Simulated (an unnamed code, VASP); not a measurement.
# TaN: VASP beside the unnamed code

Aim: how closely do two programs agree when they are given the same cell, functional and k mesh? The cell is taken from a series of runs on this material, whose earlier steps may have relaxed, scaled, displaced or heated it; both programs get it as it stands.

Program: the unnamed code. Level of theory: plane waves, with VASP 6.6.1 beside it; PBEsol. Results are calculated unless marked as measured.

### Step 1. The structure

Symmetry: P4/nmm, No. 129, tetragonal system. Conventional cell: a = 3.057 Å, b = 3.057 Å, c = 4.485 Å, α = 90.00°, β = 90.00°, γ = 90.00°. Ta has 6 N at 2.18 to 2.26 Å nearest. N has 6 Ta at 2.18 to 2.26 Å nearest. Farther neighbours and most contacts between anions are not listed.

As a file:

```cif
data_structure
_symmetry_space_group_name_H-M 'P4/nmm:1'
_symmetry_Int_Tables_number 129
_cell_length_a 3.0569
_cell_length_b 3.0569
_cell_length_c 4.4845
_cell_angle_alpha 90.000
_cell_angle_beta 90.000
_cell_angle_gamma 90.000
_cell_volume 41.91
loop_
_atom_site_label
_atom_site_type_symbol
_atom_site_symmetry_multiplicity
_atom_site_Wyckoff_symbol
_atom_site_fract_x
_atom_site_fract_y
_atom_site_fract_z
_atom_site_occupancy
Ta1 Ta 2 c 0.00000 0.50000 0.71959 1
N1 N 2 c 0.00000 0.50000 0.21464 1
```

### Step 2. The unnamed code: relaxation of cell and atoms, PBEsol, pair 1

The unnamed code runs on its PAW soft_1 files.

The relaxed volume is the usual yardstick between codes: in a stiff, nearly cubic crystal its relative difference is about their pressure difference at one cell divided by the bulk modulus.

Input file input.yaml:

```yaml
crystal:
  lattice:
    - [3.05693135, 0.0, 0.0]
    - [0.0, 3.05693135, 0.0]
    - [0.0, 0.0, 4.4845318899]
  atoms:
    - { symbol: Ta, position: [0.0, 0.5, 0.7195946988] }
    - { symbol: Ta, position: [0.5, 0.0, 0.2804053012] }
    - { symbol: "N", position: [0.0, 0.5, 0.2146448462] }
    - { symbol: "N", position: [0.5, 0.0, 0.7853551538] }
kpoints:
  mp_grid: { grid: [14, 14, 10] }
hamiltonian:
  xc: pbesol
  pseudopotentials: { kind: paw, paw: { folder: soft_1 }, xc_functional: pbe }
scf:
  occupations: { method: methfessel_paxton, width: 0.2 }
output:
  forces: true
  stress: true
  eigenvalues: true
relax:
  adjacent_minimum: "off"
  f_tol: 0.001
  max_steps: 60
  cell: { stress_tol: 0.01 }
```

Launch:

```
> dft run input.yaml --threads 4 --pin off --max-ram 10240MiB --backend cpu --events-out ev --progress --plain --runs-dir out
```

Numbers of over 12 decimals in the logs are rounded to 6 here.

Output:

```text
Engine: dft, aarch64-unknown-linux-gnu
Pseudopotentials: kind: paw
Pseudopotential: Ta, paw, valence charge 13, recommended cutoff 420 eV (normal), soft_1/Ta.paw
Pseudopotential: N, paw, valence charge 5, recommended cutoff 420 eV (normal), soft_1/N.paw
Functional definition: PBEsol
  exchange = pbesol_x
  correlation = pbesol_c
Crystal: 4 atoms, lattice volume = 41.907 Å³
Basis set: ecut = 420 eV, 815 PW (Γ), exchange–correlation on 48×48×60 points (8 copies of the dense FFT grid, shifted against one another)
Bands: 22, of which v1, the nominal top of the filled ones, is band 18 counted from 1 (17 counted from 0)
Symmetry: 16 space group operations
Space group: P4/nmm (ITA 129), of the structure as read, at distance tolerance 3.5e-5 Å
k-points: 216 of 1960
Non-local potential: Ta, projectors of the file, l = 0: 3, l = 1: 2, l = 2: 2, l = 3: 1
Non-local potential: N, projectors of the file, l = 0: 2, l = 1: 2, l = 2: 1
PAW form: soft (Blöchl's): semilocal exchange-correlation on the pseudo side does not see the compensation charge
PAW frozen core: Ta, regenerated for the run's functional, and the local potential with it (the file was generated under x = pbe(κ = 0.804, μ = 0.219515), c = pbe(β = 0.066725))
PAW frozen core: N, regenerated for the run's functional, and the local potential with it (the file was generated under x = pbe(κ = 0.804, μ = 0.219515), c = pbe(β = 0.066725))
PAW one-centre angular grid: Ta, 590 points (default); XC on 64 Gauss nodes
PAW one-centre angular grid: N, 110 points (default); XC on 64 Gauss nodes
Initial density: superposition of atomic densities (chi_scale 0.1, normalization cell, long waves kept (reshape's long-wave potential 0.01 eV rms))
Initial wavefunctions: pseudopotential atomic-orbital guess
Functional: x = pbesol(κ = 0.804, μ = 0.123457), c = pbesol(β = 0.046)
SCF iter   1: F=—  HF=-20376.546797 eV  |F-HF|=—  |Δ(HF+E_count)|=         —  Δρ=5.02e-2  dr2=1.41e0  ethr=3.10e-3  ⟨swp⟩=4.8  Hψ=20328  notcnv=0
preconditioner: auto → Kerker (q_TF=auto, 2.660 Å⁻¹)  [metal: Δε(μ)=0.008 eV  Ē_g=9.937 eV  σ=0.200 eV  W_gap=0.04  n_scr=14 (ndim 8)  ℏωp=25.7 eV  f_vac=0.000  D(μ)=1.46/eV (n_scr^D=14)]
SCF iter   2: F=—  HF=-20376.332392 eV  |F-HF|=—  |Δ(HF+E_count)|=   2.14e-1  S|Δr|=    0.00e0  Δρ=2.99e-2  dr2=5.28e-1  ethr=3.10e-3  ⟨swp⟩=1.8  Hψ=6893  notcnv=0
SCF iter   3: F=—  HF=-20376.220010 eV  |F-HF|=—  |Δ(HF+E_count)|=   1.12e-1  S|Δr|=    0.00e0  Δρ=1.01e-2  dr2=9.41e-2  ethr=1.47e-3  ⟨swp⟩=2.4  Hψ=7230  notcnv=0
SCF iter   4: F=—  HF=-20376.192892 eV  |F-HF|=—  |Δ(HF+E_count)|=   2.71e-2  S|Δr|=    0.00e0  Δρ=2.59e-3  dr2=3.98e-3  ethr=2.61e-4  ⟨swp⟩=2.0  Hψ=6567  notcnv=0
SCF iter   5: F=—  HF=-20376.191911 eV  |F-HF|=—  |Δ(HF+E_count)|=   9.81e-4  S|Δr|=    0.00e0  Δρ=3.47e-4  dr2=3.90e-5  ethr=1.11e-5  ⟨swp⟩=2.0  Hψ=6712  notcnv=0
SCF iter   6: F=—  HF=-20376.191812 eV  |F-HF|=—  |Δ(HF+E_count)|=   9.98e-5  S|Δr|=    0.00e0  Δρ=4.89e-5  dr2=4.69e-7  ethr=1.08e-7  ⟨swp⟩=2.1  Hψ=7681  notcnv=0  defer=6
SCF iter   7: F=-20376.191812 eV  HF=-20376.191812 eV  |F-HF|=1.76e-9  |Δ(HF+E_count)|=   1.49e-7  S|Δr|=    0.00e0  Δρ=7.34e-6  dr2=1.57e-8  ethr=2.78e-10  ⟨swp⟩=5.6  Hψ=20520  notcnv=0
SCF 1 converged in 7 iterations: F = -20376.191812 eV  dr2 = 1.57e-8
  greatest PAW one-centre occupation: 0.999 electrons in one spin orbital (limit 2), on the Ta atom at site 1 (counted from 0), in its partial waves of l = 0
relax step   1: F+E_penalty+E_count = -20376.19181179 eV  Δ(F+E_penalty+E_count) = +0.000e0 eV  max|allowed force component| = 5.498e-2 eV/Å  Δτ_max = 0.0000 Å  P = +0.031 GPa  Ω = 41.907 Å³  (7 SCF iters, dr2 threshold 1.00e-7 eV, accepted)
[...]
relax step   3: F+E_penalty+E_count = -20376.19271119 eV  Δ(F+E_penalty+E_count) = +1.447e-4 eV  max|allowed force component| = 6.523e-2 eV/Å  Δτ_max = 0.0083 Å  P = -0.795 GPa  Ω = 42.034 Å³  energy of the carried Pulay correction = -2.310e-4 eV  (5 SCF iters, dr2 threshold 4.00e-7 eV, accepted)
[...]
relax step   4: F+E_penalty+E_count = -20376.19333736 eV  Δ(F+E_penalty+E_count) = -6.262e-4 eV  max|allowed force component| = 3.579e-3 eV/Å  Δτ_max = 0.0018 Å  P = +0.019 GPa  Ω = 41.934 Å³  energy of the carried Pulay correction = -4.958e-5 eV  (4 SCF iters, dr2 threshold 4.00e-7 eV, accepted)
[...]
relax step   5: F+E_penalty+E_count = -20376.19333733 eV  Δ(F+E_penalty+E_count) = +3.380e-8 eV  max|allowed force component| = 6.143e-4 eV/Å  Δτ_max = 0.0006 Å  P = -0.001 GPa  Ω = 41.936 Å³  energy of the carried Pulay correction = -5.267e-5 eV  (5 SCF iters, dr2 threshold 1.86e-9 eV, accepted)
[...]
relax step   6: F+E_penalty+E_count = -20376.19337628 eV  Δ(F+E_penalty+E_count) = -3.896e-5 eV  max|allowed force component| = 5.864e-4 eV/Å  Δτ_max = 0.0000 Å  P = -0.000 GPa  Ω = 41.936 Å³  stress off target by 2.93e-3 GPa  SCF on the basis re-selected at this cell (its energy is not comparable with the rows above)  (6 SCF iters)
basis re-selected at this cell: Δ(F+E_penalty+E_count) = -3.896e-5 eV, ΔP = +0.001 GPa vs the last step (what re-selecting the basis moved, of the pressure what is left beyond the Pulay correction that the steps carried, after the strain that the cell walked since its last selection, with what the two solves' SCF thresholds leave and, on support functions, any second-order correction that the steps lacked; it is no measure of the basis error at this ecutwfc). The dense FFT grid was sized anew with the basis: this SCF ran on 24×24×32 points, the steps before it on 24×24×30, so part of this shift can come from that change (see relax.cell in the input reference). [rest of the remark cut]
SCF converged after 6 iterations
Stability not checked: this state was not tested for a lower state beside it, because cold or Methfessel-Paxton smearing, or corrected tetrahedra, fill the levels in a way that the test cannot read (fill_not_monotonic; see scf.lower_state_search)
Free energy (F): -20376.193376 eV
Harris-Foulkes:  -20376.193376 eV  (|F-HF|=0.00e0)
Internal energy: -20376.192391 eV  (E = F + TS)
E sigma→0 (E₀):  -20376.193130 eV
Entropy (-TS):   -0.000985 eV (-0.246 meV/atom)
Fermi energy:    21.328242 eV
--- Per-component energies (eV) ---
  E_band       = -87.029540
  E_kinetic    = 1050.602530
  E_local      = -1125.191025  (includes V_loc(G=0)·N_el)
  E_nonlocal   = 53.036404
  E_hartree    = 403.235921
  E_xc         = -758.731493
  E_vxc        = -621.366507  (∫ρ·V_xc dr)
  E_paw        = -16609.377756  (= ΣΔE_a)
  E_vpaw       = -250.584658  (= ΣTr[D̂ρ^β])
  E_aug_tail   = 0.001871  (compensation charges beyond the density's cutoff)
  E_ewald      = -3390.252467
  E_core_change = 0.483623  (= ΣΔE_core)
  E_smearing   = -0.000985  (= −TS)
  E_closure    = 0.000000  (closes the sum)
  Σ components = -20376.193376   (vs F -20376.193376, Δ=0.00e0)
--- Forces (eV/Å), atoms counted from 1 ---
  atom   1  Ta     0.00000000     0.00000000     0.00058641
  atom   2  Ta     0.00000000     0.00000000    -0.00058641
  atom   3  N      0.00000000     0.00000000     0.00045357
  atom   4  N      0.00000000     0.00000000    -0.00045357
  max |Σ_I F_I| component: 0.00e0 eV/Å
--- Stress (GPa, compression-positive) ---
       -0.001739       0.000000       0.000000
        0.000000      -0.001739       0.000000
        0.000000       0.000000       0.002934
  P = ⅓ Tr σ = -0.0002 GPa (-0.002 kbar)
--- Band table (eV; the first three rows and the last of 216) ---
  k-point 0: bands = [... 14 lower, 17.7717, 17.9966, 17.9966, 19.3589, 20.1611, 20.1611, 21.8619, 21.9596]
  k-point 1: bands = [... 14 lower, 17.2501, 17.9970, 17.9970, 19.2555, 20.2886, 20.2886, 21.9906, 22.5159]
  k-point 2: bands = [... 14 lower, 16.6750, 17.9780, 17.9780, 18.9777, 20.6316, 20.6316, 22.0788, 23.4145]
  k-point 215: bands = [... 14 lower, 16.2466, 16.2466, 18.9713, 18.9713, 24.1101, 24.1101, 25.6417, 25.6417]
--- Relaxed structure (5 steps of the walk, 5 accepted, 1 SCFs on fresh bases) ---
  F+E_penalty+E_count = -20376.19337628 eV   max|allowed force component| = 5.864e-4 eV/Å   (the final SCF, on the basis selected at the relaxed cell)
  cell:  # Å, volume = 41.9360 Å³
    - [3.050988, 0, 0.0]
    - [0, 3.050988, 0.0]
    - [0.0, 0.0, 4.505119]
  atoms:
    - { symbol: Ta, position: [0, 0.5, 0.718621] }
    - { symbol: Ta, position: [0.5, 0, 0.281379] }
    - { symbol: N, position: [0, 0.5, 0.211738] }
    - { symbol: N, position: [0.5, 0, 0.788262] }
```

Wall time 18 s (4 threads of Arm Neoverse V1, shared host); peak memory 0.47 GiB.

In the SCF lines HF is the Harris–Foulkes energy and dr2 the Hartree energy of the density residual, in eV; the loop may stop once dr2 is under the threshold and the program's other checks hold. Hψ counts applications of the Hamiltonian.

### Step 3. VASP: relaxation of cell and atoms, PBEsol, pair 1

The same cell, functional, mesh and smearing now go to VASP, with its own data sets.

Lines of VASP's logs that name or quote its potential files are left out.

Input file INCAR:

```
SYSTEM = TaN
PREC = Accurate
ENCUT = 600
EDIFF = 1E-07
NELM = 120
ISMEAR = 1
SIGMA = 0.2
LREAL = .FALSE.
ALGO = Normal
GGA = PS
NBANDS = 22
LASPH = .TRUE.
LORBIT = 11
LWAVE = .FALSE.
LCHARG = .FALSE.
ISIF = 3
IBRION = 2
NSW = 80
EDIFFG = -0.005
GGA_COMPAT = .FALSE.
NELMIN = 4
KPAR = 2
```

Input file POSCAR:

```
TaN
1.0
    3.0569310000      0.0000000000      0.0000000000
    0.0000000000      3.0569310000      0.0000000000
    0.0000000000      0.0000000000      4.4845320000
Ta N
2 2
Direct
    1.0000000000      0.5000001636      0.7195945976
    0.5000000000      0.0000001636      0.2804054024
    1.0000000000      0.5000001636      0.2146449172
    0.5000000000      0.0000001636      0.7853550828
```

Input file KPOINTS:

```
Automatic mesh
0
Gamma
14 14 10
0 0 0
```

The projector-augmented-wave data sets are Ta_pv and N (PBE family, release 64).

Launch:

```
> mpirun -np 2 vasp_std
```

Output:

```text
[banner, memory and clock lines left out]
running    2 mpi-ranks, on    1 nodes
 distrk:  each k-point on    1 cores,    2 groups
 distr:  one band on    1 cores,    1 groups

 POSCAR found type information on POSCAR TaN
 POSCAR found :  2 types and       4 ions
|                                                                             |
|               ----> ADVICE to this user running VASP <----                  |
|                                                                             |
|     You enforced a specific xc type in the INCAR file but a different       |
|     [... a line on the potential file left out ...]
|     I HOPE YOU KNOW WHAT YOU ARE DOING!                                     |
|                                                                             |

 LDA part: xc-table for (Slater+PW92), standard interpolation
 POSCAR, INCAR and KPOINTS ok, starting setup
 FFT: planning ... GRIDC
 FFT: planning ... GRID_SOFT
 FFT: planning ... GRID
 WAVECAR not read
 entering main loop
       N       E                     dE             d eps       ncg     rms          rms(c)
DAV:   1     0.289258356696E+03    0.28926E+03   -0.19456E+04  9504   0.173E+03
DAV:   2    -0.356313080542E+02   -0.32489E+03   -0.31171E+03 10890   0.473E+02
DAV:   3    -0.517732688733E+02   -0.16142E+02   -0.15775E+02 12062   0.100E+02
DAV:   4    -0.520520279158E+02   -0.27876E+00   -0.27671E+00 11614   0.129E+01
DAV:   5    -0.520572700830E+02   -0.52422E-02   -0.52391E-02 12084   0.137E+00    0.352E+01
DAV:   6    -0.469015645269E+02    0.51557E+01   -0.25295E+01 11544   0.346E+01    0.158E+01
DAV:   7    -0.467159581470E+02    0.18561E+00   -0.14871E+00 11140   0.824E+00    0.876E+00
DAV:   8    -0.466666510182E+02    0.49307E-01   -0.19822E-01 11484   0.338E+00    0.562E-01
DAV:   9    -0.466607111198E+02    0.59399E-02   -0.29453E-02 11734   0.106E+00    0.233E-01
DAV:  10    -0.466605467174E+02    0.16440E-03   -0.35779E-03 11882   0.537E-01    0.783E-02
DAV:  11    -0.466604260141E+02    0.12070E-03   -0.36521E-04 11776   0.148E-01    0.225E-02
DAV:  12    -0.466604235393E+02    0.24748E-05   -0.60475E-05 12060   0.537E-02    0.584E-03
DAV:  13    -0.466604229283E+02    0.61104E-06   -0.22484E-06 11516   0.116E-02    0.303E-03
DAV:  14    -0.466604228089E+02    0.11937E-06   -0.79176E-08  7514   0.259E-03    0.164E-03
DAV:  15    -0.466604227246E+02    0.84319E-07   -0.12831E-07  7170   0.258E-03
   1 F= -.46660423E+02 E0= -.46660347E+02  d E =-.466604E+02
[... from here on, the cycles between the ionic steps are left out ...]
   2 F= -.46659906E+02 E0= -.46659665E+02  d E =0.516242E-03
   3 F= -.46661551E+02 E0= -.46661388E+02  d E =-.112795E-02
   4 F= -.46662568E+02 E0= -.46662252E+02  d E =-.101719E-02
   5 F= -.46662646E+02 E0= -.46662306E+02  d E =-.109574E-02
   6 F= -.46663217E+02 E0= -.46662854E+02  d E =-.570962E-03
   7 F= -.46663218E+02 E0= -.46662854E+02  d E =-.571230E-03
   8 F= -.46663374E+02 E0= -.46663062E+02  d E =-.156578E-03
   9 F= -.46663377E+02 E0= -.46663059E+02  d E =-.159037E-03
  10 F= -.46663352E+02 E0= -.46663055E+02  d E =0.243149E-04
 trial-energy change:    0.000024  1 .order    0.000022   -0.000073    0.000118
 step:   0.3410(harm=  0.3556)  dis= 0.00028  next Energy=   -46.663390 (dE=-0.134E-04)
 bond charge predicted
       N       E                     dE             d eps       ncg     rms          rms(c)
DAV:   1    -0.466634463287E+02   -0.93970E-04   -0.64590E-03  9504   0.748E-01    0.956E-02
DAV:   2    -0.466634084109E+02    0.37918E-04   -0.31484E-04 10302   0.143E-01    0.472E-02
DAV:   3    -0.466633893919E+02    0.19019E-04   -0.80164E-05 11904   0.744E-02    0.916E-03
DAV:   4    -0.466633891355E+02    0.25633E-06   -0.37696E-06 11432   0.148E-02    0.620E-03
DAV:   5    -0.466633893875E+02   -0.25199E-06   -0.39354E-07 10076   0.428E-03    0.344E-03
DAV:   6    -0.466633897899E+02   -0.40233E-06   -0.14025E-07  7134   0.262E-03    0.620E-04
DAV:   7    -0.466633898390E+02   -0.49106E-07   -0.20184E-08  5454   0.137E-03
  11 F= -.46663390E+02 E0= -.46663079E+02  d E =-.131564E-04
 curvature:  -0.24 expect dE=-0.324E-06 dE for cont linesearch -0.169E-07
 trial: gam=-0.01852 g(F)=  0.939E-07 g(S)=  0.126E-05 ort = 0.274E-05 (trialstep = 0.809E+00)
 search vector abs. value=  0.129E-05
 reached required accuracy - stopping structural energy minimisation
```

Parts of OUTCAR (step 3):

```text
ion  position               nearest neighbor table
   1  0.000  0.500  0.720-   4 2.18   4 2.18   4 2.18   4 2.18   3 2.22   3 2.26   2 2.92   2 2.92
                             2 2.92   2 2.92   2 3.32   2 3.32   2 3.32   2 3.32
   2  0.500  0.000  0.280-   3 2.18   3 2.18   3 2.18   3 2.18   4 2.22   4 2.26   1 2.92   1 2.92
                             1 2.92   1 2.92   1 3.32   1 3.32   1 3.32   1 3.32
   3  0.000  0.500  0.215-   2 2.18   2 2.18   2 2.18   2 2.18   1 2.22   1 2.26
   4  0.500  0.000  0.785-   1 2.18   1 2.18   1 2.18   1 2.18   2 2.22   2 2.26

  LATTYP: Found a simple tetragonal cell.
 ALAT       =     3.0569310000
 C/A-ratio  =     1.4670046527

 Subroutine GETGRP returns: Found 16 space group operations
 (whereof  8 operations were pure point group operations)

The static configuration has the point symmetry D_2d.
 The point group associated with its full space group is D_4h.

 Found    216 irreducible k-points:

   k-points           NKPTS =    216   k-points in BZ     NKDIM =    216   number of bands    NBANDS=     22

   dimension x,y,z NGX =    24 NGY =   24 NGZ =   36
   dimension x,y,z NGXF=    48 NGYF=   48 NGZF=   72

   ENCUT  =  600.0 eV  44.10 Ry    6.64 a.u.   6.11  6.11  8.96*2*pi/ulx,y,z

   NELECT =      32.0000    total number of electrons

 k-points in reciprocal lattice and weights: Automatic mesh
   0.00000000  0.00000000  0.00000000       0.001
   0.07142857  0.00000000  0.00000000       0.002
   0.14285714  0.00000000  0.00000000       0.002
   0.21428571  0.00000000  0.00000000       0.002
   0.28571429  0.00000000  0.00000000       0.002
   0.35714286  0.00000000  0.00000000       0.002
   0.42857143  0.00000000  0.00000000       0.002
   0.50000000  0.00000000  0.00000000       0.001
   0.07142857  0.07142857  0.00000000       0.002
[...]
0.50000000  0.42857143  0.50000000       0.002
   0.50000000  0.50000000  0.50000000       0.001

 average (electrostatic) potential at core
       1 -34.4910       2 -34.4910       3 -61.1849       4 -61.1849

 E-fermi :   9.0738

 k-point     1 :       0.0000    0.0000    0.0000
  band No.  band energies     occupation
    ...
     14       5.7836      2.00000
     15       5.7836      2.00000
     16       7.1035      2.00000
     17       7.9376      2.00000
     18       7.9376      2.00000
     19       9.5820     -0.00193
     20       9.7051     -0.00008
     21      11.1344     -0.00000
     22      11.7902     -0.00000

 k-point     2 :       0.0714    0.0000    0.0000
  band No.  band energies     occupation
    ...
     14       5.4338      2.00000
     15       5.6742      2.00000
     16       7.4531      2.00000
     17       7.8617      2.00000
     18       7.9330      2.00000
     19       9.5632     -0.00293
     20      10.1743     -0.00000
     21      11.4492     -0.00000
     22      12.1731     -0.00000

 k-point     3 :       0.1429    0.0000    0.0000
  band No.  band energies     occupation
    ...
     14       4.7287      2.00000
     15       6.0531      2.00000
     16       7.7926      2.00000
     17       8.0076      2.00000
     18       8.1090      2.00000
     19       9.5156     -0.00770
     20      11.2579     -0.00000
     21      12.2245     -0.00000
     22      12.9745     -0.00000

  Total       -0.0038015     -0.0038015      0.0086765      0.0000000     -0.0000000     -0.0000000
  in kB       -0.1447761     -0.1447761      0.3304352      0.0000000     -0.0000000     -0.0000000
  external PRESSURE =       0.0136276 kB  Pullay stress =       0.0000000 kB

  energy-cutoff  :      600.00
  volume of cell :       42.07
      direct lattice vectors                 reciprocal lattice vectors
     3.052531042 -0.000000000 -0.000000000     0.327596996 -0.000000000 -0.000000000
    -0.000000000  3.052531042 -0.000000000    -0.000000000  0.327596996 -0.000000000
     0.000000000  0.000000000  4.514891887     0.000000000  0.000000000  0.221489246

 POSITION                                       TOTAL-FORCE (eV/Angst)
 -----------------------------------------------------------------------------------
      0.00000      1.52627      3.24257         0.000000      0.000000      0.000574
      1.52627      0.00000      1.27232        -0.000000     -0.000000     -0.000574
      3.05253      1.52627      0.95233         0.000000      0.000000      0.000802
      1.52627      0.00000      3.56257        -0.000000      0.000000     -0.000802
 -----------------------------------------------------------------------------------
    total drift:                                0.000000     -0.000327     -0.000001

  FREE ENERGIE OF THE ION-ELECTRON SYSTEM (eV)
  ---------------------------------------------------
  free  energy   TOTEN  =       -46.6633898390 eV

  energy  without entropy=      -46.6624585716  energy(sigma->0) =      -46.66307942

 reached required accuracy - stopping structural energy minimisation

 total charge
# of ion       s       p       d       tot
------------------------------------------
    1        0.287   6.238   2.474   8.998
    2        0.287   6.238   2.474   8.998
    3        1.221   2.517   0.000   3.739
    4        1.221   2.517   0.000   3.739
--------------------------------------------------
tot          3.016  17.510   4.949  25.474

[... 3 further parts left out ...]
```

[end of part 1 of 2]

[Lines on the potential files, build, host, timing and source positions are cut from VASP's logs without a mark.]

[Logs are printed without paths, hosts, clocks, repeated set-up lines and the standing remarks that a program may print on its own settings, such as how far it seeks lower states.]

[Hosts, paths, dates, database ids (printed as entryN), source tags and the programs' standing remarks are cut or masked in the printed files.]

[VASP runs that did not converge can be left out without a line of their own.]
